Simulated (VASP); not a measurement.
# MnAs with PBE + D3(BJ) + U: from relaxation to properties

What structure and properties does PBE + D3(BJ) + U give MnAs, and how near are they to the measured ones? The steps: relaxing cell and atoms (PBE + D3(BJ) + U), second relaxation, density, ELF and potential (PBE + D3(BJ) + U), band structure (PBE + D3(BJ) + U), density of states (PBE + D3(BJ) + U), optical spectrum (PBE + D3(BJ) + U) and electric field gradients (PBE + D3(BJ) + U). The start is a cell from a database of measured crystal structures.

Program: VASP 6.6.1. Level of theory: PBE with D3(BJ), DFT+U (Mn d 3 eV), spin-polarised from a ferromagnetic start; plane waves and PAW (Mn_pv, As). Results are calculated unless marked as measured.

**What experiment says.**

“Local Symmetry Deviation from the Average Structure of MnAs Revealed by Pair Distribution Function” (2024, pmc:11337163) reports for MnAs, hexagonal NiAs-type (alpha), by synchrotron powder XRD, Rietveld (phase-pure powder from solid-state synthesis, 298 K): lattice constant a (a of hexagonal cell) 3.72132 ± 3e-05 Å [room-temperature average structure; PDF shows local orthorhombic distortion]; lattice constant c (c of hexagonal cell) 5.70548 ± 2e-05 Å [room-temperature average structure; PDF shows local orthorhombic distortion].

“Tunable Second-Order Structural Transition in As-Deficient MnAs” (2024, arxiv:2408.07781) quotes from earlier work for MnAs, hexagonal NiAs-type (stoichiometric single crystal from earlier work, 0 K): moment of Mn (saturation moment per Mn at 0 K, earlier single crystal) 3.4 ± 0.03 μB [literature value quoted from ref. [15]; 0 K value is necessarily extrapolated].

Report form: the programs' logs are mostly left out.

The database entry behind the starting cell differs from later determinations by our own check (0.1 to 0.3 % short, probably kX units), so it need not match the best structure at ambient conditions.

### 1. The structure

Before any relaxation, the start is as follows. Symmetry: P6_3/mmc, No. 194, hexagonal system. Conventional cell: a = 3.710 Å, b = 3.710 Å, c = 5.691 Å, α = 90.00°, β = 90.00°, γ = 120.00°. Mn has 6 As at 2.57 Å and 2 Mn at 2.85 Å nearest. Nearest to As lie 6 Mn at 2.57 Å. Farther neighbours are not listed.

### 2. Relaxing cell and atoms (PBE + D3(BJ) + U)

The start need not lie at this functional's minimum. ISIF = 3 frees volume, shape and positions, and EDIFFG sets the threshold on forces and stress at which the search stops. PBE, the usual starting point, adds the gradient of the density. A dispersion term adds the long-range attraction that semilocal functionals lack. D3 with Becke-Johnson damping keeps a finite attraction at short range. A Hubbard U penalises fractional filling of the localised shell, which semilocal functionals favour.

INCAR reads:

```
SYSTEM = MnAs
PREC = Accurate
ENCUT = 400
EDIFF = 1E-06
NELM = 100
ISMEAR = 0
SIGMA = 0.05
LREAL = .FALSE.
ALGO = Normal
GGA = PE
IVDW = 12
NBANDS = 26
ISPIN = 2
MAGMOM = 4 4 0 0
LDAU = .TRUE.
LDAUTYPE = 2
LDAUL = 2 -1
LDAUU = 3 0
LDAUJ = 0 0
LDAUPRINT = 1
LASPH = .TRUE.
LMAXMIX = 4
LORBIT = 11
LWAVE = .FALSE.
LCHARG = .FALSE.
KPAR = 4
IBRION = 2
NSW = 60
ISIF = 3
EDIFFG = -0.01
```

POSCAR reads:

```
MnAs
1.0
    3.7100000000      0.0000000000      0.0000000000
   -1.8550000000      3.2129542480      0.0000000000
    0.0000000000      0.0000000000      5.6910000000
Mn As
2 2
Direct
    0.0000000000      0.0000000000      0.0000000000
    0.0000000000      0.0000000000      0.5000000000
    0.3333333333      0.6666666667      0.2500000000
    0.6666666667      0.3333333333      0.7500000000
```

KPOINTS reads:

```
Automatic mesh
0
Gamma
6 6 4
0 0 0
```

The projector-augmented-wave data sets are Mn_pv and As (PBE family, release 64).

On the command line:

```bash
$ mpirun -np 4 vasp_std
```

Run time: 69 s. Hardware: 4 MPI ranks of Intel Xeon Platinum 8259CL at 2.50GHz (Skylake/Cascade Lake), shared host; peak memory 0.86 GiB.

The magnetic state follows from one typed start and may not be the lowest. The k-mesh is coarse for a metal. A U on the itinerant d states of such a compound is hard to justify; it moves the bands at the Fermi level and favours large moments. The run keeps the 24 symmetry operations of its start, so it cannot find a distortion of lower symmetry.

Step by step:

```
step  energy less that of the first step (eV)  largest force (eV/Å)  pressure (GPa)  volume (Å³)
   1                                   0.0000                0.0000            5.00        67.84
   2                                  -0.0897                0.0000           -0.12        73.17
   3                                  -0.0897                0.0000           -0.13        73.17
   4                                  -0.0962                0.0000           -0.14        73.30
   5                                  -0.0987                0.0000           -0.28        73.48
   6                                  -0.0989                0.0000           -0.29        73.44
   7                                  -0.0990                0.0000            0.15        73.02
   8                                  -0.0991                0.0000           -0.05        73.18
```

```
conventional cell, symmetrised  before  after  change
                         a (Å)   3.710  3.762  +1.4 %
                         b (Å)   3.710  3.762  +1.4 %
                         c (Å)   5.691  5.971  +4.9 %
              volume (Å³/atom)   16.96  18.30  +7.9 %
```

The relaxed structure:

```
Mn As
1.0
     3.76191    0.00000    0.00000
    -1.88095    3.25791    0.00000
     0.00000    0.00000    5.97102
Mn As
2 2
Direct
  0.00000 0.00000 0.00000
  0.00000 0.00000 0.50000
  0.33333 0.66667 0.25000
  0.66667 0.33333 0.75000
```

Numbers from this step:

```yaml
electrons: 36
bands: 26
irreducible_k_points: 21
symmetry_operations: 24
free_energy_toten: -26.24 eV
energy_at_zero_smearing: -26.23 eV
fermi_energy: 6.266 eV
pressure: -0.05379 GPa
moment_of_the_cell_from_the_last_line_of_the_log: 7.992 μB
metallic: yes
scf_cycles_over_all_ionic_steps: 67
```

Spin moment in the PAW sphere by atom:

```
atom  spin moment in the PAW sphere (μB)
 Mn1                                4.13
 Mn2                                4.13
 As3                               -0.20
 As4                               -0.20
```

It ends with forces that vanish by symmetry and a pressure of -0.05 GPa. The volume lies +7.9 % from that of the database's start.

### 3. Second relaxation

A relaxation keeps the plane waves of the cell it began with, so it is repeated from the new cell, on a basis made for it.

INCAR is that of step 2.

POSCAR reads:

```
MnAs
1.0
    3.7619062128      0.0000000000      0.0000000000
   -1.8809531064      3.2579063469      0.0000000000
    0.0000000000      0.0000000000      5.9710216440
Mn As
2 2
Direct
    0.0000000000      0.0000000000      0.0000000000
    0.0000000000      0.0000000000      0.5000000000
    0.3333333333      0.6666666667      0.2500000000
    0.6666666667      0.3333333333      0.7500000000
```

KPOINTS is that of step 2.

On the command line:

```bash
$ mpirun -np 4 vasp_std
```

Wall time 22 s (4 MPI ranks); peak memory 0.89 GiB.

Little changed from the start: no atom moved by 0.005 Å and no cell edge by 0.1 %.

Numbers from this step:

```yaml
free_energy_toten: -26.25 eV
energy_at_zero_smearing: -26.25 eV
pressure: 0.005445 GPa
moment_of_the_cell_from_the_last_line_of_the_log: 7.993 μB
scf_cycles_over_all_ionic_steps: 16
```

It ends with forces that vanish by symmetry and a pressure of 0.01 GPa. The volume moved by under 0.01 %: the run met its threshold at the first step.

### 4. Density, ELF and potential (PBE + D3(BJ) + U)

A single point on the relaxed cell gives a clean self-consistent state, with density, ELF and potential written out.

Edit INCAR of step 3 so:

```diff
@@ -24,7 +24,5 @@
 LWAVE = .FALSE.
-LCHARG = .FALSE.
-KPAR = 4
-IBRION = 2
-NSW = 60
-ISIF = 3
-EDIFFG = -0.01
+LCHARG = .TRUE.
+ISIF = 2
+LELF = .TRUE.
+LVHAR = .TRUE.
```

POSCAR is that of step 3.

KPOINTS is that of step 3.

On the command line:

```bash
$ mpirun -np 4 vasp_std
```

Run time: 21 s. Hardware: 4 MPI ranks; peak memory 0.58 GiB.

With spin, VASP writes an ELF for each channel.

This step gave:

- SCF cycles: 16
- bands: 28
- pressure: 5.95e-4 GPa

Valence electrons inside each PAW sphere by angular momentum. Sphere charges, by row:

```
atom  s (e)  p (e)  d (e)  tot (e)
 Mn1  0.277   6.23  4.925    11.43
 Mn2  0.277   6.23  4.925    11.43
 As3  1.242  1.534  0.032    2.807
 As4  1.242  1.534  0.032    2.807
```

Spin density in the ac plane at fractional y = 0.000, with atoms of Mn within 0.2 Å of it.

Ten even steps from '_' (0.0 e/Å³) to '@' (6.3 e/Å³), each cell a mean:
```
##++::__________________::**
--::____________________..::
____________________________
____________________________
____________________________
____________________________
____________________________
____________________________
::..______________________..
**==..__________________::++
@@**::__________________--##
##++::__________________::**
--::____________________..::
____________________________
____________________________
____________________________
____________________________
____________________________
____________________________
::..______________________..
**==..__________________::++
@@**::__________________--##
```
Columns run along a (3.8 Å), rows up along c (6.0 Å). Atoms in or near the plane, at fractional coordinates: Mn at (0.00, 0.00), Mn at (0.00, 0.50).

ELF of down spins in the ac plane at fractional y = 0.000, with atoms of Mn within 0.2 Å of it. It is the smooth field of the valence electrons, not physical close to the nuclei.

Ten even steps from '0' (0.01) to '9' (0.74), each cell a mean:
```
02411234320241
34213566652134
21126888885111
00268999998520
12589999999742
23589999999742
01379999998521
10147899986211
44213677753124
13411344420142
01410223210230
02411234320241
34313566652134
21126888885111
00268999998520
12589999999742
23589999999742
01379999998521
10147899986211
44213677753124
13411344420142
01410223210230
```
Columns run along a (3.8 Å), rows up along c (6.0 Å). Atoms in or near the plane, at fractional coordinates: Mn at (0.00, 0.00), Mn at (0.00, 0.50).

ELF of up spins in the ac plane at fractional y = 0.000, with atoms of Mn within 0.2 Å of it. It is the smooth field of the valence electrons, not physical close to the nuclei.

Ten even steps from '_' (0.01) to '@' (0.67), each cell a mean:
```
__::==--::--------::::==--..
----==--::====++==--::--==--
==----::==++####**++--::--==
::::::--++##@@@@%%##++--::::
::::--==**%%@@@@@@%%**==--::
::::--++##@@@@@@@@%%**==--::
::::::==**%%@@@@@@##++--::::
----::--==**##%%##**==::::--
--==------==++++++==::--====
..::==--::----------::==--::
__..----::::::::::::::==--__
__::==--::--------::::==--..
----==--::====++==--::--==--
==----::==++####**++--::--==
::::::--++##@@@@%%##++--::::
::::--==**%%@@@@@@%%**==--::
::::--++##@@@@@@@@%%**==--::
::::::==**%%@@@@@@##++--::::
----::--==**##%%##**==::::--
--==------==++++++==::--====
..::==--::----------::==--::
__..----::::::::::::::==--__
```
Columns run along a (3.8 Å), rows up along c (6.0 Å). Atoms in or near the plane, at fractional coordinates: Mn at (0.00, 0.00), Mn at (0.00, 0.50).

In this run the pressure is 0.00 GPa, small enough to go on.

### 5. Band structure (PBE + D3(BJ) + U)

The mesh alone shows little of the dispersion and can miss band extrema, so KPOINTS_OPT adds a path through the symmetry points after the self-consistent cycle.

Edit INCAR of step 4 so:

```diff
@@ -11,5 +11,5 @@
 IVDW = 12
-NBANDS = 26
+NBANDS = 34
 ISPIN = 2
-MAGMOM = 4 4 0 0
+MAGMOM = 4.131 4.131 -0.197 -0.197
 LDAU = .TRUE.
@@ -24,5 +24,3 @@
 LWAVE = .FALSE.
-LCHARG = .TRUE.
-ISIF = 2
-LELF = .TRUE.
-LVHAR = .TRUE.
+LCHARG = .FALSE.
+KPAR = 4
```

POSCAR is that of step 4.

KPOINTS is that of step 4.

KPOINTS_OPT reads:

```
Line mode
16
Line-mode
Reciprocal
  0.00000000   0.00000000   0.00000000 GAMMA
  0.50000000   0.00000000   0.00000000 M

  0.50000000   0.00000000   0.00000000 M
  0.33333333   0.33333333   0.00000000 K

  0.33333333   0.33333333   0.00000000 K
  0.00000000   0.00000000   0.00000000 GAMMA

  0.00000000   0.00000000   0.00000000 GAMMA
  0.00000000   0.00000000   0.50000000 A

  0.00000000   0.00000000   0.50000000 A
  0.50000000   0.00000000   0.50000000 L

  0.50000000   0.00000000   0.50000000 L
  0.33333333   0.33333333   0.50000000 H

  0.33333333   0.33333333   0.50000000 H
  0.00000000   0.00000000   0.50000000 A

  0.50000000   0.00000000   0.50000000 L
  0.50000000   0.00000000   0.00000000 M

  0.33333333   0.33333333   0.00000000 K
  0.33333333   0.33333333   0.50000000 H
```

On the command line:

```bash
$ mpirun -np 4 vasp_std
```

Wall time 89 s (4 MPI ranks); peak memory 1.1 GiB.

Spin-orbit coupling is off here; it would split degenerate levels.

This step gave:

```yaml
bands: 34
pressure: -0.006833 GPa
```

Spin up. Electronic bands along the path, in eV, zero at the Fermi level; # counts the bands kept:

```
          point    #11    #12    #13    #14    #15    #16   #17   #18
              Γ  -2.77   0.58   0.58   1.12   2.03   2.03  3.60  3.95
0.47 of the way  -2.82  -2.26  -0.63  -0.38   1.30   2.15  4.56  5.47
              M  -3.75  -3.24  -2.31  -1.87  -0.18   2.19  4.11  4.19
0.53 of the way  -3.45  -3.44  -2.43  -1.32  -0.36   0.29  2.77  5.76
              K  -3.78  -2.93  -1.25  -1.25  -1.00  -1.00  1.91  8.09
0.47 of the way  -2.94  -2.80  -2.15   0.39   0.50   1.10  4.10  6.15
              Γ  -2.77   0.58   0.58   1.12   2.03   2.03  3.60  3.95
0.47 of the way  -2.79  -0.15   0.84   0.84   1.91   1.91  3.91  4.84
              A  -2.11  -2.11   1.46   1.46   1.46   1.46  4.79  4.79
0.53 of the way  -2.15  -2.15  -0.53  -0.53   0.50   0.50  4.34  4.34
              L  -3.67  -3.67  -0.12  -0.12   0.32   0.32  3.35  3.35
0.47 of the way  -3.65  -3.65  -1.70  -1.70   1.29   1.29  4.00  4.00
              H  -3.39  -3.39  -2.85  -2.85   1.77   1.77  4.79  4.79
0.47 of the way  -2.10  -2.10  -1.37  -1.37   0.52   0.52  5.43  5.43
              A  -2.11  -2.11   1.46   1.46   1.46   1.46  4.79  4.79
      jump to L  -3.67  -3.67  -0.12  -0.12   0.32   0.32  3.35  3.35
0.47 of the way  -3.68  -3.66  -1.25  -1.16   0.63   1.20  2.78  4.22
              M  -3.75  -3.24  -2.31  -1.87  -0.18   2.19  4.11  4.19
      jump to K  -3.78  -2.93  -1.25  -1.25  -1.00  -1.00  1.91  8.09
0.47 of the way  -3.69  -3.36  -2.24  -2.24   0.40   0.40  2.96  6.61
              H  -3.39  -3.39  -2.85  -2.85   1.77   1.77  4.79  4.79
```

Of the projections kept (Mn, As), the largest for each band there; the rest of the weight can lie on other orbitals:

```
point      #11      #12      #13      #14      #15      #16      #17      #18
    Γ  Mn 0.94  As 0.85  As 0.85  As 0.92  As 0.62  As 0.62  As 0.59  As 0.57
    M  Mn 1.00  As 0.74  Mn 0.81  As 0.78  Mn 0.72  As 0.63  Mn 0.72  As 0.51
    K  Mn 1.00  As 0.66  Mn 0.58  Mn 0.58  Mn 0.65  Mn 0.65  Mn 0.88  As 0.63
    Γ  Mn 0.94  As 0.85  As 0.85  As 0.92  As 0.62  As 0.62  As 0.59  As 0.57
    A  Mn 0.50  Mn 0.50  As 0.70  As 0.70  As 0.70  As 0.70  Mn 0.52  Mn 0.52
    L  Mn 0.93  Mn 0.93  As 0.56  As 0.56  As 0.52  As 0.52  Mn 0.54  Mn 0.54
```

Spin down. Electronic bands along the path, in eV, zero at the Fermi level; # counts the bands kept:

```
          point     #3     #4     #5     #6     #7    #8    #9   #10
              Γ  -2.11   0.17   0.42   0.42   0.86  1.09  1.09  1.11
0.47 of the way  -2.63  -2.15  -0.99  -0.97   0.26  1.35  1.74  2.17
              M  -3.19  -2.73  -2.09  -1.89  -0.18  1.59  1.66  2.13
0.53 of the way  -3.26  -3.06  -2.63  -2.47   0.89  1.68  1.77  2.04
              K  -3.88  -2.82  -2.74  -2.74   1.39  1.88  1.88  1.88
0.47 of the way  -3.62  -2.56  -1.75  -1.48   0.66  1.50  2.09  2.11
              Γ  -2.11   0.17   0.42   0.42   0.86  1.09  1.09  1.11
0.47 of the way  -1.95  -0.82  -0.40  -0.40   0.93  1.24  1.24  1.91
              A  -1.35  -1.35  -1.35  -1.35   1.64  1.64  1.64  1.64
0.53 of the way  -2.03  -2.03  -1.71  -1.71   1.01  1.01  1.78  1.78
              L  -2.07  -2.07  -1.98  -1.98   0.91  0.91  2.21  2.21
0.47 of the way  -3.03  -3.03  -1.83  -1.83   1.19  1.19  2.05  2.05
              H  -4.30  -4.30  -1.81  -1.81   1.53  1.53  1.87  1.87
0.47 of the way  -2.36  -2.36  -1.88  -1.88   1.15  1.15  1.66  1.66
              A  -1.35  -1.35  -1.35  -1.35   1.64  1.64  1.64  1.64
      jump to L  -2.07  -2.07  -1.98  -1.98   0.91  0.91  2.21  2.21
0.47 of the way  -2.71  -2.07  -2.05  -1.92   0.18  1.48  1.86  2.22
              M  -3.19  -2.73  -2.09  -1.89  -0.18  1.59  1.66  2.13
      jump to K  -3.88  -2.82  -2.74  -2.74   1.39  1.88  1.88  1.88
0.47 of the way  -4.25  -3.30  -2.26  -2.26   1.52  1.70  1.70  2.04
              H  -4.30  -4.30  -1.81  -1.81   1.53  1.53  1.87  1.87
```

Of the projections kept (Mn, As), the largest for each band there; the rest of the weight can lie on other orbitals:

```
point       #3       #4       #5       #6       #7       #8       #9      #10
    Γ  Mn 0.53  Mn 0.97  As 0.90  As 0.90  As 0.94  Mn 0.97  Mn 0.97  Mn 0.96
    M  As 0.80  As 0.52  Mn 0.54  As 0.83  Mn 0.94  Mn 0.96  Mn 0.98  Mn 0.98
    K  As 0.65  As 0.73  As 0.67  As 0.67  Mn 0.96  Mn 0.95  Mn 0.95  Mn 0.93
    Γ  Mn 0.53  Mn 0.97  As 0.90  As 0.90  As 0.94  Mn 0.97  Mn 0.97  Mn 0.96
    A  Mn 0.52  Mn 0.52  Mn 0.52  Mn 0.52  Mn 0.98  Mn 0.98  Mn 0.98  Mn 0.98
    L  As 0.57  As 0.57  As 0.59  As 0.59  Mn 0.94  Mn 0.94  Mn 0.97  Mn 0.97
```

There is no gap at this level.

### 6. Density of states (PBE + D3(BJ) + U)

Here the states are counted by energy and projected on the atoms. The mesh is finer than in the run before.

Edit INCAR of step 5 so:

```diff
@@ -5,3 +5,3 @@
 NELM = 100
-ISMEAR = 0
+ISMEAR = -5
 SIGMA = 0.05
@@ -26 +26,2 @@
 KPAR = 4
+NEDOS = 2001
```

POSCAR is that of step 5.

KPOINTS reads:

```
Automatic mesh
0
Gamma
9 9 5
0 0 0
```

On the command line:

```bash
$ mpirun -np 4 vasp_std
```

The job ended after 40 s (4 MPI ranks; peak memory 1 GiB).

With tetrahedra the forces and stress of a metal are not exact derivatives of the energy.

Numbers from this step:

| Item | Value |
| --- | --- |
| SCF cycles | 17 |
| irreducible k-points | 36 |
| free energy (TOTEN) | -26.28 eV |
| Fermi energy | 6.353 eV |
| pressure | -0.1145 GPa |
| moment of the cell, from the last line of the log | 7.975 μB |
| DOS at the Fermi level | 0.9816 states/eV/cell |

The density of states has structure finer than the step of the table below, so its rows give means over 0.5 eV, whole bins alone (the curve runs from -12.0 to 4.73 eV). Peaks (eV: height): total down 1.72: 5.91, 2.01: 6.71, 2.15: 6.92, 2.58: 8.51; total up -5.20: 7.72, -5.02: 8.52, -4.70: 7.84, -4.20: 9.04; Mn d up -5.20: 5.76, -5.02: 6.51, -4.70: 6.04, -4.20: 8.14; Mn d down 1.72: 4.54, 2.01: 5.27, 2.15: 5.70, 2.58: 7.15; As p up -5.20: 0.423, -5.02: 0.446, 0.36: 0.486, 0.97: 0.557.

States under -12.0 eV and over 4.7 eV are left out. Table of density of states by energy, zero at the Fermi level; means over each step; 7 of 8 lines; values in states/eV/cell:

```
energy (eV)  total down  total up  Mn d up  Mn d down  As p up  As p down  As s up
      -11.5       0.720     0.593  0.00772    0.00428  0.00340    0.00364    0.305
      -11.0        1.65      1.41   0.0441     0.0234  0.00458    0.00419    0.783
      -10.5       0.940      1.50   0.0932     0.0258  0.00132     8.9e-4    0.869
      -10.0           0         0        0          0        0          0        0
       -9.5           0         0        0          0        0          0        0
       -9.0           0         0        0          0        0          0        0
       -8.5           0         0        0          0        0          0        0
       -8.0           0         0        0          0        0          0        0
       -7.5           0         0        0          0        0          0        0
       -7.0           0         0        0          0        0          0        0
       -6.5           0     0.369    0.115          0   0.0528          0  0.00366
       -6.0     0.00113      1.53    0.544     3.4e-5    0.221     2.6e-4   0.0150
       -5.5       0.545      2.63     1.49     0.0204    0.266      0.133   0.0138
       -5.0        1.30      5.26     3.93     0.0514    0.312      0.330  0.00571
       -4.5        1.02      6.24     5.15     0.0535    0.200      0.270   0.0159
       -4.0       0.792      4.37     3.80     0.0505   0.0939      0.216   0.0109
       -3.5       0.898      1.34    0.781     0.0638    0.134      0.259   0.0253
       -3.0        1.21      1.30    0.684      0.112    0.162      0.362   0.0362
       -2.5        2.08      1.29    0.518      0.346    0.215      0.639   0.0490
       -2.0        2.71     0.788    0.263      0.631    0.153      0.857   0.0376
       -1.5       0.988     0.971    0.252      0.237    0.228      0.308   0.0507
       -1.0       0.391     0.969    0.236      0.101    0.248      0.121   0.0375
       -0.5       0.136     0.842    0.180     0.0347    0.239     0.0440   0.0277
        0.0       0.195      1.02    0.219      0.104    0.301     0.0129   0.0251
        0.5       0.945      1.11    0.217      0.596    0.364     0.0271   0.0228
        1.0        1.67      1.31    0.251       1.17    0.476     0.0239   0.0180
        1.5        3.02     0.813    0.163       2.29    0.324     0.0498  0.00523
        2.0        4.60     0.146   0.0290       3.64   0.0605     0.0866   4.4e-4
        2.5        3.88    0.0532  0.00240       3.11  0.00281      0.129   1.0e-4
        3.0        2.66     0.216  0.00828       1.99   0.0163      0.161  0.00899
        3.5        2.55     0.528   0.0246       1.66   0.0501      0.277   0.0230
        4.0       0.917     0.600   0.0281      0.534   0.0503      0.144   0.0276
```

The finer mesh and the other smearing move the Fermi level by +0.09 eV from the 6×6×4 run, one measure of the sampling error in the zero of the bands above. Of the states within 0.3 eV of the Fermi level, the largest shares in the PAW spheres are Mn d 27 % and As p 26 %. The rest lies in smaller channels or between the spheres.

[end of part 1 of 2]

[Lines on the potential files, build, host, timing and source positions are cut from VASP's logs without a mark.]

[Logs are printed without paths, hosts, clocks, repeated set-up lines and the standing remarks that a program may print on its own settings, such as how far it seeks lower states.]

[Hosts, paths, dates, database ids (printed as entryN), source tags and the programs' standing remarks are cut or masked in the printed files.]

[A measured line is paired with the nearest computed mode of its activity, which favours agreement.]

[In band tables of VASP the shares of atoms and orbitals are scaled to a sum of 1 inside the atoms' spheres.]
